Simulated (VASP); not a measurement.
ZrSi17N24 (a cell with a defect), 42 atoms in the cell. The cell holds a defect, 42 atoms: a = 7.604 Å, b = 7.604 Å, c = 8.719 Å, α = 90.00°, β = 90.00°, γ = 120.00°. 

```yaml
Program: VASP 6.6.1
Task: electric field gradients
Functional: PBE
Potentials_or_basis: VASP PAW PBE potentials, release 64 (Zr_sv, Si, N)
Cutoff: 520 eV
k_mesh: 3 × 3 × 2
Occupations: fermi-dirac, width 0.01 eV
Spin: no spin polarisation
Dipole_correction: no
Further_INCAR_settings: LREAL = Auto; ALGO = Fast; EDIFF = 1e-08; NBANDS = 127
```

Potentials or basis: VASP PAW PBE potentials, release 64 (Zr_sv, Si, N).

Launch:

```console
$ cat potpaw_PBE.64/Zr_sv/POTCAR potpaw_PBE.64/Si/POTCAR potpaw_PBE.64/N/POTCAR > POTCAR
$ mpirun -np 1 vasp_std > vasp.out
```

Hardware: 1 thread of Intel(R) Xeon(R) Platinum 8559C (Emerald Rapids), with other jobs on the host.

How long does it take, and how much memory?

It took 35 min on 1 thread of Intel(R) Xeon(R) Platinum 8559C (Emerald Rapids), with other jobs on the host, peak memory 0.74 GiB. Counts: scf iterations 23, k points 10.
